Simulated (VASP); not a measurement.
# CaMg (Pm-3m) in VASP: a series of runs

One crystal, CaMg, is run at these levels: PBEsol; tasks: single point.

Everything below comes from runs of VASP 6.6.1. Logs are shortened: lines on timing, memory, paths and dates and some standing lists are left out, and cuts for length are marked.

## (1) The cell of the first run

Symmetry: Pm-3m, No. 221, cubic system. Conventional cell: a = 3.938 Å, b = 3.938 Å, c = 3.938 Å, α = 90.00°, β = 90.00°, γ = 90.00°. Around Ca (site symmetry m-3m) lie 8 Mg at 3.41 Å. Mg (site symmetry m-3m) has 8 Ca at 3.41 Å as nearest neighbours.

The cell comes from a database or a generator and needn't be the stable form of this composition.

## (2) Single point, PBEsol (strained and moved within the space group)

INCAR reads:

```
  PREC = Accurate
  ENCUT = 520
  EDIFF = 1E-6
  ISMEAR = 0
  SIGMA = 0.1
  LREAL = F
  LASPH = T
  NELM = 100
  ALGO = Normal
  ISIF = 2
  LWAVE = F
  LCHARG = F
  GGA = PS
  NBANDS = 13
```

KPOINTS reads:

```
regular mesh
0
Gamma
  10 10 10
```

POSCAR reads:

```
CaMg
1.0
    3.9379784202      0.0000000000      0.0000000000
    0.0000000000      3.9379784202      0.0000000000
    0.0000000000      0.0000000000      3.9379784202
Ca Mg
1 1
Direct
    0.0000000000      0.0000000000      0.0000000000
    0.5000000000      0.5000000000      0.5000000000
```

Potentials or basis: VASP PAW PBE potentials, release 64 (Ca_sv, Mg).

The run is started by

```console
$ cat potpaw_PBE.64/Ca_sv/POTCAR potpaw_PBE.64/Mg/POTCAR > POTCAR
$ mpirun -np 1 vasp_std > vasp.out
```

OUTCAR:

```text
PREC = Accurate
   ENCUT = 520
   EDIFF = 1E-6
   ISMEAR = 0
   LREAL = F
   LASPH = T
   NELM = 100
   ISIF = 2
   GGA = PS

 ion  position               nearest neighbor table
   1  0.000  0.000  0.000-   2 3.41   2 3.41   2 3.41   2 3.41   2 3.41   2 3.41   2 3.41   2 3.41

   2  0.500  0.500  0.500-   1 3.41   1 3.41   1 3.41   1 3.41   1 3.41   1 3.41   1 3.41   1 3.41

  LATTYP: Found a simple cubic cell.
 ALAT       =     3.9379784202

  Lattice vectors:

 A1 = (   3.9379784202,   0.0000000000,   0.0000000000)
 A2 = (   0.0000000000,   3.9379784202,   0.0000000000)
 A3 = (   0.0000000000,   0.0000000000,   3.9379784202)

Analysis of symmetry for initial positions (statically):
=====================================================================
 Subroutine PRICEL returns:
 Original cell was already a primitive cell.

 Routine SETGRP: Setting up the symmetry group for a
 simple cubic supercell.

 Subroutine GETGRP returns: Found 48 space group operations
 (whereof 48 operations were pure point group operations)
 out of a pool of 48 trial point group operations.

The static configuration has the point symmetry O_h .

Analysis of symmetry for dynamics (positions and initial velocities):
=====================================================================
 Subroutine PRICEL returns:
 Original cell was already a primitive cell.

 Routine SETGRP: Setting up the symmetry group for a
 simple cubic supercell.

 Subroutine GETGRP returns: Found 48 space group operations
 (whereof 48 operations were pure point group operations)
 out of a pool of 48 trial point group operations.

The dynamic configuration has the point symmetry O_h .

 Subroutine INISYM returns: Found 48 space group operations
 (whereof 48 operations are pure point group operations),
 and found     1 'primitive' translations

----------------------------------------------------------------------------------------

                                     Primitive cell

  volume of cell :      61.0689

  direct lattice vectors                    reciprocal lattice vectors
     3.937978420  0.000000000  0.000000000     0.253937400  0.000000000  0.000000000
     0.000000000  3.937978420  0.000000000     0.000000000  0.253937400  0.000000000
     0.000000000  0.000000000  3.937978420     0.000000000  0.000000000  0.253937400

  length of vectors
     3.937978420  3.937978420  3.937978420     0.253937400  0.253937400  0.253937400

  position of ions in fractional coordinates (direct lattice)
[... 91 lines left out ...]
   NUPDOWN=      -1.0000    fix difference up-down
   EMIN   =  10.00;   EMAX   =-10.00  energy-range for DOS
   EFERMI =   0.00;   METHOD = LEGACY
   ISMEAR =     0;   SIGMA  =   0.10  broadening in eV -4-tet -1-fermi 0-gaus
   EFERMI_NEDOS =   21; number of points for ismear=-14 and -15
   IALGO  =     38    algorithm
   IMIX   =      4    mixing-type and parameters
     AMIX     =   0.40;   BMIX     =  1.00
     AMIX_MAG =   1.60;   BMIX_MAG =  1.00
  volume/ion in A,a.u.               =      30.53       206.06
  Fermi-wavevector in a.u.,A,eV,Ry     =   0.951762  1.798570 12.324862  0.905852
  Thomas-Fermi vector in A             =   2.080263
   LORBIT       =      0    0 simple, 1 ext, 2 COOP (PROOUT), +10 PAW based schemes
   GGA     = PS    functional components
   LHFCALC =     F    Hartree Fock is set to
   AEXX    =    0.0000 exact exchange contribution
   IVDW    =     0    specifies the selected vdW correction
   LEPSILON=     F    determine dielectric tensor
   LRPA    =     F    only Hartree local field effects (RPA)
 non-spin polarized calculation
 Gauss-broadening in eV      SIGMA  =   0.10
  energy-cutoff  :      520.00
  volume of cell :       61.07
 maximum number of plane-waves:      1667
 NGX is ok and might be reduce to    30
   NGX = 15   NGY = 15   NGZ = 15

 number of electron      11.9999999 magnetization

 Free energy of the ion-electron system (eV)
  ---------------------------------------------------
  ext. energy  EPLUGINS =         0.00000000
  ---------------------------------------------------
  free energy    TOTEN  =        -4.03826743 eV

  energy without entropy =       -4.02903298  energy(sigma->0) =       -4.03365021

 E-fermi :   2.1693     XC(G=0):  -8.3024

 val. band max:        2.1499933656   @ k =   0.5000   0.4000   0.3000
 cond. band min:       2.1835753013   @ k =   0.5000   0.4000   0.2000
 fundamental gap:      0.0335819357
 Fermi energy:         2.1692666441

 k-point     1 :       0.0000    0.0000    0.0000
  band No.  band energies     occupation
      1     -39.0646      2.00000
      2     -20.1231      2.00000
      3     -20.1231      2.00000
      4     -20.1231      2.00000
      5      -2.9855      2.00000
      6       3.2091      0.00000
      7       3.2091      0.00000
      8       6.0842      0.00000
      9       6.0842      0.00000
     10       6.0842      0.00000
     11       6.3086      0.00000
     12       6.3086      0.00000
     13       6.3086      0.00000
[... 354 lines left out ...]
  band No.  band energies     occupation
      1     -39.0608      2.00000
      2     -20.1723      2.00000
      3     -20.1256      2.00000
      4     -20.1251      2.00000
      5      -1.8627      2.00000
      6       1.6656      2.00000
      7       3.4689      0.00000
      8       4.5575      0.00000
      9       4.6873      0.00000
     10       5.7972      0.00000
     11       6.4502      0.00000
     12       7.8515      0.00000
     13       8.0513      0.00000

 [... further k-points ...]

------------------------ aborting loop because EDIFF is reached ----------------------------------------

  FORCE on cell =-STRESS in cart. coord.  units (eV):
  Direction    XX          YY          ZZ          XY          YZ          ZX
  --------------------------------------------------------------------------------------
  -------------------------------------------------------------------------------------
  Total       -0.0949476     -0.0949476     -0.0949476     -0.0000000     -0.0000000      0.0000000
  in kB       -2.4910038     -2.4910038     -2.4910038     -0.0000000     -0.0000000      0.0000000
  external PRESSURE =      -2.4910038 kB  Pullay stress =       0.0000000 kB

 VOLUME and BASIS-vectors are now :
 -----------------------------------------------------------------------------
  energy-cutoff  :      520.00
  volume of cell :       61.07
      direct lattice vectors                 reciprocal lattice vectors
     3.937978420  0.000000000  0.000000000     0.253937400  0.000000000  0.000000000
     0.000000000  3.937978420  0.000000000     0.000000000  0.253937400  0.000000000
     0.000000000  0.000000000  3.937978420     0.000000000  0.000000000  0.253937400

 POSITION                                       TOTAL-FORCE (eV/Angst)
 -----------------------------------------------------------------------------------
      0.00000      0.00000      0.00000         0.000000      0.000000      0.000000
      1.96899      1.96899      1.96899         0.000000      0.000000      0.000000
 -----------------------------------------------------------------------------------
    total drift:                               -0.000000     -0.000000     -0.000000

  FREE ENERGIE OF THE ION-ELECTRON SYSTEM (eV)
  ---------------------------------------------------
  free  energy   TOTEN  =        -4.0382674316 eV

  energy  without entropy=       -4.0290329800  energy(sigma->0) =       -4.03365021
```

It took 20 s on 1 thread of AMD EPYC 9R45 (Zen 5), shared host; peak memory 0.17 GiB.

Results:

```yaml
Free_energy: -4.0383 eV
Pressure: -0.2 GPa
Band_gap_on_the_k_mesh: none (metal or under the smearing width)
```

Caveat: the PAW data sets were made with another functional, which shifts forces and pressure a little.

[end of part 1 of 2]
